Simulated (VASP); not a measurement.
# LiNbO3 (P1) in VASP: single point with LDA

Aim: the single point of LiNbO3 with LDA.

Everything below comes from runs of VASP 6.6.1. Logs are shortened: lines on timing, memory, paths and dates and some standing lists are left out, and cuts for length are marked.

**1. The cell of the first run**

The typed cell holds 10 atoms: a = 5.493 Å, b = 5.493 Å, c = 5.493 Å, α = 55.86°, β = 55.86°, γ = 55.86°.

**2. Single point, LDA (atom 5 (O) moved +0.160 Å along Cartesian [0 1 0])**

The input, INCAR:

```
PREC     = Accurate       # precision mode
ENCUT    = 520            # plane-wave cutoff, eV
EDIFF    = 1E-7           # SCF threshold, eV
ISMEAR   = 0              # smearing method
SIGMA    = 0.05           # smearing width, eV
LREAL    = F              # projectors in reciprocal space
LASPH    = T              # aspherical terms in the spheres
NELM     = 80             # most SCF steps
ALGO     = Normal         # electronic algorithm
ISIF     = 2              # what is computed and relaxed
LWAVE    = F              # write WAVECAR
LCHARG   = T              # write CHGCAR
GGA      = CA             # functional
LELF     = T              # ELF
LVHAR    = T            
NBANDS   = 45             # bands
```

The input, KPOINTS:

```
regular mesh
0
Gamma
  6 6 6
```

The input, POSCAR:

```
LiNbO3
1.0
    2.5728411514      1.4854305313      4.6197926500
   -2.5728411514      1.4854305313      4.6197926500
    0.0000000000     -2.9708610626      4.6197926500
Li Nb O
2 2 6
Direct
    0.3567148649      0.3567148649      0.3567148649
    0.6432851351      0.6432851351      0.6432851351
    0.1441165908      0.1441165908      0.1441165908
    0.8558834092      0.8558834092      0.8558834092
    0.5781678844      0.9743558643      0.1841098223
    0.2200141155      0.5602157378      0.9564037177
    0.9564037177      0.2200141155      0.5602157378
    0.4397842622      0.0435962823      0.7799858845
    0.7799858845      0.4397842622      0.0435962823
    0.0435962823      0.7799858845      0.4397842622
```

Potentials or basis: VASP PAW LDA potentials, release 64 (Li_sv, Nb_sv, O).

Started as:

```sh
$ cat potpaw_LDA.64/Li_sv/POTCAR potpaw_LDA.64/Nb_sv/POTCAR potpaw_LDA.64/O/POTCAR > POTCAR
$ mpirun -np 1 vasp_std > vasp.out
```

OUTCAR:

```text
PREC = Accurate
   ENCUT = 520
   EDIFF = 1E-7
   ISMEAR = 0
   LREAL = F
   LASPH = T
   NELM = 80
   ISIF = 2
   GGA = CA

 ion  position               nearest neighbor table
   1  0.357  0.357  0.357-   9 2.10   8 2.10  10 2.10   7 2.19   6 2.19   5 2.21
   2  0.643  0.643  0.643-   6 2.10   7 2.10  10 2.19   9 2.19   8 2.19   5 2.22
   3  0.144  0.144  0.144-  10 1.88   8 1.88   9 1.88   7 2.10   6 2.10   5 2.11   4 3.04   4 3.04
                             4 3.04
   4  0.856  0.856  0.856-   5 1.77   7 1.88   6 1.88  10 2.10   9 2.10   8 2.10   3 3.04   3 3.04
                             3 3.04
   5  0.578  0.974  0.184-   4 1.77   3 2.11   1 2.21   2 2.22
   6  0.220  0.560  0.956-   4 1.88   2 2.10   3 2.10   1 2.19
   7  0.956  0.220  0.560-   4 1.88   2 2.10   3 2.10   1 2.19
   8  0.440  0.044  0.780-   3 1.88   1 2.10   4 2.10   2 2.19
   9  0.780  0.440  0.044-   3 1.88   1 2.10   4 2.10   2 2.19
  10  0.044  0.780  0.440-   3 1.88   1 2.10   4 2.10   2 2.19

  LATTYP: Found a trigonal (rhomboedric) cell.
 ALAT       =     5.4925858739
 COS(alpha) =     0.5611640167

  Lattice vectors:

 A1 = (   2.5728411514,   1.4854305313,   4.6197926500)
 A2 = (  -2.5728411514,   1.4854305313,   4.6197926500)
 A3 = (   0.0000000000,  -2.9708610626,   4.6197926500)

Analysis of symmetry for initial positions (statically):
=====================================================================
 Subroutine PRICEL returns:
 Original cell was already a primitive cell.

 Routine SETGRP: Setting up the symmetry group for a
 trigonal (rhombohedral) supercell.

 Subroutine GETGRP returns: Found  1 space group operations
 (whereof  1 operations were pure point group operations)
 out of a pool of 12 trial point group operations.

The static configuration has the point symmetry C_1 .

Analysis of symmetry for dynamics (positions and initial velocities):
=====================================================================
 Subroutine PRICEL returns:
 Original cell was already a primitive cell.

 Routine SETGRP: Setting up the symmetry group for a
 trigonal (rhombohedral) supercell.

 Subroutine GETGRP returns: Found  1 space group operations
 (whereof  1 operations were pure point group operations)
 out of a pool of 12 trial point group operations.

The dynamic configuration has the point symmetry C_1 .

 Subroutine INISYM returns: Found  1 space group operations
[... 120 lines left out ...]
   ISYM   =      2    0-nonsym 1-usesym 2-fastsym
   POTIM  = 0.5000    time-step for ionic-motion
   TEBEG  =    0.0;   TEEND  =   0.0 temperature during run
   PSTRESS=    0.0 pullay stress
   NELECT =      68.0000    total number of electrons
   NUPDOWN=      -1.0000    fix difference up-down
   EMIN   =  10.00;   EMAX   =-10.00  energy-range for DOS
   EFERMI =   0.00;   METHOD = LEGACY
   ISMEAR =     0;   SIGMA  =   0.05  broadening in eV -4-tet -1-fermi 0-gaus
   EFERMI_NEDOS =   21; number of points for ismear=-14 and -15
   IALGO  =     38    algorithm
   IMIX   =      4    mixing-type and parameters
     AMIX     =   0.40;   BMIX     =  1.00
     AMIX_MAG =   1.60;   BMIX_MAG =  1.00
  volume/ion in A,a.u.               =      10.59        71.49
  Fermi-wavevector in a.u.,A,eV,Ry     =   1.412206  2.668683 27.134458  1.994326
  Thomas-Fermi vector in A             =   2.533979
   LORBIT       =      0    0 simple, 1 ext, 2 COOP (PROOUT), +10 PAW based schemes
   GGA     = CA    functional components
   LHFCALC =     F    Hartree Fock is set to
   AEXX    =    0.0000 exact exchange contribution
   IVDW    =     0    specifies the selected vdW correction
   LEPSILON=     F    determine dielectric tensor
   LRPA    =     F    only Hartree local field effects (RPA)
 non-spin polarized calculation
 Gauss-broadening in eV      SIGMA  =   0.05
  energy-cutoff  :      520.00
  volume of cell :      105.93
 maximum number of plane-waves:      2892
 NGX is ok and might be reduce to    42
   NGX = 21   NGY = 21   NGZ = 21

 number of electron      67.9999995 magnetization

 Free energy of the ion-electron system (eV)
  ---------------------------------------------------
  ext. energy  EPLUGINS =         0.00000000
  ---------------------------------------------------
  free energy    TOTEN  =       -86.95951726 eV

  energy without entropy =      -86.95951726  energy(sigma->0) =      -86.95951726

 E-fermi :   3.4001     XC(G=0): -11.2836

 val. band max:        3.1972106818   @ k =   0.1667  -0.3333  -0.3333
 cond. band min:       7.1695038198   @ k =   0.1667  -0.3333   0.1667
 fundamental gap:      3.9722931380
 Fermi energy:         3.4001218896

 k-point     1 :       0.0000    0.0000    0.0000
  band No.  band energies     occupation
      1     -50.4029      2.00000
      2     -50.1750      2.00000
      3     -38.1523      2.00000
      4     -38.0127      2.00000
      5     -27.2355      2.00000
      6     -27.1051      2.00000
[... 1141 lines left out ...]
     44      12.4920      0.00000
     45      12.8447      0.00000

 [... further k-points ...]

------------------------ aborting loop because EDIFF is reached ----------------------------------------

  FORCE on cell =-STRESS in cart. coord.  units (eV):
  Direction    XX          YY          ZZ          XY          YZ          ZX
  --------------------------------------------------------------------------------------
  -------------------------------------------------------------------------------------
  Total        2.3486382      3.6083609      2.0564818      1.5531112     -2.1894967     -1.1480165
  in kB       35.5212016     54.5734614     31.1025795     23.4895162    -33.1143186    -17.3627963
  external PRESSURE =      40.3990809 kB  Pullay stress =       0.0000000 kB

 VOLUME and BASIS-vectors are now :
 -----------------------------------------------------------------------------
  energy-cutoff  :      520.00
  volume of cell :      105.93
      direct lattice vectors                 reciprocal lattice vectors
     2.572841151  1.485430531  4.619792650     0.194337688  0.112200916  0.072153310
    -2.572841151  1.485430531  4.619792650    -0.194337688  0.112200916  0.072153310
     0.000000000 -2.970861063  4.619792650     0.000000000 -0.224401833  0.072153310

 POSITION                                       TOTAL-FORCE (eV/Angst)
 -----------------------------------------------------------------------------------
      0.00000      0.00000      4.94385        -0.075890      0.018364      0.020140
      0.00000      0.00000      8.91553         0.075890     -0.075518      0.064399
      0.00000      0.00000      1.99737        -0.422142      0.196609     -0.136027
      0.00000      0.00000     11.86201         1.565684      1.849792     -1.180464
     -1.01933      1.75920      8.02289        -1.652032     -2.859476      1.548796
     -0.87528     -1.68237      8.02289         0.249106     -0.010120      0.098561
      1.89461      0.08316      8.02289         0.069145      0.573502      0.120863
      1.01933     -1.59920      5.83649        -0.052542      0.082687     -0.358395
      0.87528      1.68237      5.83649         0.108622     -0.117127     -0.011976
     -1.89461     -0.08316      5.83649         0.134158      0.341288     -0.165898
 -----------------------------------------------------------------------------------
    total drift:                               -0.000020      0.000350     -0.000194

  FREE ENERGIE OF THE ION-ELECTRON SYSTEM (eV)
  ---------------------------------------------------
  free  energy   TOTEN  =       -86.9595172557 eV

  energy  without entropy=      -86.9595172557  energy(sigma->0) =      -86.95951726
```

stdout:

```text
POSCAR found type information on POSCAR LiNbO
 POSCAR found :  3 types and      10 ions
 scaLAPACK will be used
 LDA part: xc-table for (Slater(with rela. corr.)+CA(PZ))
 , standard interpolation
 POSCAR, INCAR and KPOINTS ok, starting setup
 FFT: planning ... GRIDC
 FFT: planning ... GRID_SOFT
 FFT: planning ... GRID
 WAVECAR not read
 entering main loop
```

It took 25 min on 1 thread of Intel Xeon 8259CL, shared host; peak memory 0.51 GiB.

What came out:

| Property | Result |
| --- | --- |
| Free energy | -86.9595 eV |
| Largest force | 3.648 eV/Å |
| Band gap on the k mesh | 3.97 eV (least direct gap 4.01 eV) |

Forces on the atoms (eV/Å):
```
Li  -0.076  0.018  0.020
Li   0.076 -0.076  0.064
Nb  -0.422  0.197 -0.136
Nb   1.566  1.850 -1.180
O   -1.652 -2.859  1.549
O    0.249 -0.010  0.099
O    0.069  0.574  0.121
O   -0.053  0.083 -0.358
O    0.109 -0.117 -0.012
O    0.134  0.341 -0.166
```

Caveat: the cell differs from its parent crystal (atom 5 (O) moved +0.160 Å along Cartesian [0 1 0]); the cutoff is under 1.25 times the usual one of these potentials, so pressure, stress and relaxed cells hold a basis-set (Pulay) error; forces of over 1 eV/Å act on the atoms, so gaps and moduli don't describe the material at rest.
